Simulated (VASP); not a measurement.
# Li (I4/mmm) in VASP: a series of runs, part 2 of 2

VASP 6.6.1. Earlier steps stand in the parts before.

### Step 3. Single point, LDA (zz strain of +1 %)

The input, INCAR:

```
  PREC = Accurate
  ENCUT = 520
  EDIFF = 1E-6
  ISMEAR = -1
  SIGMA = 0.05
  LREAL = F
  LASPH = T
  NELM = 80
  ALGO = Normal
  ISIF = 2
  LWAVE = F
  LCHARG = F
  GGA = CA
  NBANDS = 8
```

The input, KPOINTS:

```
Automatic mesh
0
Gamma
  13 13 13
```

The input, POSCAR:

```
Li
1.0
   -1.7500000000      1.7500000000      1.7675000000
    1.7500000000     -1.7500000000      1.7675000000
    1.7500000000      1.7500000000     -1.7675000000
Li
1
Direct
    0.0000000000      0.0000000000      0.0000000000
```

Potentials or basis: VASP PAW LDA potentials, release 64 (Li_sv).

Run with:

```console
$ cat potpaw_LDA.64/Li_sv/POTCAR > POTCAR
$ mpirun -np 1 vasp_std > vasp.out
```

OUTCAR:

```text
PREC = Accurate
   ENCUT = 520
   EDIFF = 1E-6
   ISMEAR = -1
   LREAL = F
   LASPH = T
   NELM = 80
   ISIF = 2
   GGA = CA

 ion  position               nearest neighbor table
   1  0.000  0.000  0.000-

  LATTYP: Found a body centered tetragonal cell.
 ALAT       =     3.5000000000
 C/A-ratio  =     1.0100000000

  Lattice vectors:

 A1 = (  -1.7500000000,   1.7500000000,   1.7675000000)
 A2 = (   1.7500000000,  -1.7500000000,   1.7675000000)
 A3 = (   1.7500000000,   1.7500000000,  -1.7675000000)

Analysis of symmetry for initial positions (statically):
=====================================================================
 Subroutine PRICEL returns:
 Original cell was already a primitive cell.

 Routine SETGRP: Setting up the symmetry group for a
 body centered tetragonal supercell.

 Subroutine GETGRP returns: Found 16 space group operations
 (whereof 16 operations were pure point group operations)
 out of a pool of 16 trial point group operations.

The static configuration has the point symmetry D_4h.

Analysis of symmetry for dynamics (positions and initial velocities):
=====================================================================
 Subroutine PRICEL returns:
 Original cell was already a primitive cell.

 Routine SETGRP: Setting up the symmetry group for a
 body centered tetragonal supercell.

 Subroutine GETGRP returns: Found 16 space group operations
 (whereof 16 operations were pure point group operations)
 out of a pool of 16 trial point group operations.

The dynamic configuration has the point symmetry D_4h.

 Subroutine INISYM returns: Found 16 space group operations
 (whereof 16 operations are pure point group operations),
 and found     1 'primitive' translations

----------------------------------------------------------------------------------------

                                     Primitive cell

  volume of cell :      21.6519
[... 108 lines left out ...]
  volume/ion in A,a.u.               =      21.65       146.11
  Fermi-wavevector in a.u.,A,eV,Ry     =   0.847130  1.600844  9.763939  0.717629
  Thomas-Fermi vector in A             =   1.962587
   LORBIT       =      0    0 simple, 1 ext, 2 COOP (PROOUT), +10 PAW based schemes
   GGA     = CA    functional components
   LHFCALC =     F    Hartree Fock is set to
   AEXX    =    0.0000 exact exchange contribution
   IVDW    =     0    specifies the selected vdW correction
   LEPSILON=     F    determine dielectric tensor
   LRPA    =     F    only Hartree local field effects (RPA)
 non-spin polarized calculation
  energy-cutoff  :      520.00
  volume of cell :       21.65
 maximum number of plane-waves:       603
   NGX = 11   NGY = 11   NGZ = 11

 number of electron       2.9999992 magnetization

 Free energy of the ion-electron system (eV)
  ---------------------------------------------------
  ext. energy  EPLUGINS =         0.00000000
  ---------------------------------------------------
  free energy    TOTEN  =        -2.03327164 eV

  energy without entropy =       -2.02942832  energy(sigma->0) =       -2.03134998

 E-fermi :   0.4792     XC(G=0):  -6.9798

 val. band max:        0.4736075185   @ k =  -0.3846   0.4615   0.0769
 cond. band min:       0.4863595395   @ k =   0.4615   0.0000   0.0000
 fundamental gap:      0.0127520210
 Fermi energy:         0.4791932248

 k-point     1 :       0.0000    0.0000    0.0000
  band No.  band energies     occupation
      1     -45.3265      2.00000
      2      -2.9914      2.00000
      3      14.0673      0.00000
      4      14.1144      0.00000
      5      14.1144      0.00000
      6      18.9045      0.00000
      7      18.9045      0.00000
      8      19.1323      0.00000
[... 243 lines left out ...]
 k-point    24 :       0.4615    0.1538    0.0000
  band No.  band energies     occupation
      1     -45.3091      2.00000
      2       0.8976      0.00046
      3       3.7767      0.00000
      4       8.2898      0.00000
      5      10.6538      0.00000
      6      16.3389      0.00000
      7      17.6943      0.00000
      8      21.2467      0.00000

 [... further k-points ...]

------------------------ aborting loop because EDIFF is reached ----------------------------------------

  FORCE on cell =-STRESS in cart. coord.  units (eV):
  Direction    XX          YY          ZZ          XY          YZ          ZX
  --------------------------------------------------------------------------------------
  -------------------------------------------------------------------------------------
  Total       -0.2254567     -0.2254567     -0.2290258      0.0000000      0.0000000      0.0000000
  in kB      -16.6831571    -16.6831571    -16.9472605      0.0000000      0.0000000      0.0000000
  external PRESSURE =     -16.7711916 kB  Pullay stress =       0.0000000 kB

 VOLUME and BASIS-vectors are now :
 -----------------------------------------------------------------------------
  energy-cutoff  :      520.00
  volume of cell :       21.65
      direct lattice vectors                 reciprocal lattice vectors
    -1.750000000  1.750000000  1.767500000     0.000000000  0.285714286  0.282885431
     1.750000000 -1.750000000  1.767500000     0.285714286  0.000000000  0.282885431
     1.750000000  1.750000000 -1.767500000     0.285714286  0.285714286  0.000000000

 POSITION                                       TOTAL-FORCE (eV/Angst)
 -----------------------------------------------------------------------------------
      0.00000      0.00000      0.00000        -0.000000     -0.000000     -0.000000
 -----------------------------------------------------------------------------------
    total drift:                               -0.000000      0.000000     -0.000000

  FREE ENERGIE OF THE ION-ELECTRON SYSTEM (eV)
  ---------------------------------------------------
  free  energy   TOTEN  =        -2.0332716400 eV

  energy  without entropy=       -2.0294283193  energy(sigma->0) =       -2.03134998
```

OSZICAR:

```text
N       E                     dE             d eps       ncg     rms          rms(c)
DAV:   1    -0.159157859924E+00   -0.15916E+00   -0.70740E+02  3168   0.255E+02
DAV:   2    -0.201001349214E+01   -0.18509E+01   -0.18094E+01  4576   0.346E+01
DAV:   3    -0.203459064541E+01   -0.24577E-01   -0.24562E-01  3528   0.321E+00
DAV:   4    -0.203490582724E+01   -0.31518E-03   -0.31518E-03  4672   0.311E-01
DAV:   5    -0.203490731279E+01   -0.14855E-05   -0.14855E-05  3592   0.146E-02    0.258E-01
DAV:   6    -0.203381846560E+01    0.10888E-02   -0.36196E-04  5288   0.771E-02    0.144E-01
DAV:   7    -0.203326953780E+01    0.54893E-03   -0.77740E-04  5224   0.118E-01    0.265E-02
DAV:   8    -0.203327149773E+01   -0.19599E-05   -0.11664E-05  3464   0.278E-02    0.116E-03
DAV:   9    -0.203327164005E+01   -0.14232E-06   -0.27128E-07  3064   0.437E-03
   1 F= -.20332716E+01 E0= -.20313500E+01  d E =-.384332E-02
```

stdout:

```text
POSCAR found type information on POSCAR Li
 POSCAR found :  1 types and       1 ions
 scaLAPACK will be used
 LDA part: xc-table for (Slater(with rela. corr.)+CA(PZ))
 , standard interpolation
 POSCAR, INCAR and KPOINTS ok, starting setup
 FFT: planning ... GRIDC
 FFT: planning ... GRID_SOFT
 FFT: planning ... GRID
 WAVECAR not read
 entering main loop
```

Run time: 8.2 s. Hardware: 1 thread of Intel Xeon Platinum 8488C (Sapphire Rapids), shared host; peak memory 0.13 GiB.

What came out:

```yaml
Free_energy: -2.0333 eV
Band_gap_on_the_k_mesh: none (metal or under the smearing width)
```

Caveat: the cutoff is under 1.25 times the usual one of these potentials, so pressure, stress and relaxed cells hold a basis-set (Pulay) error.
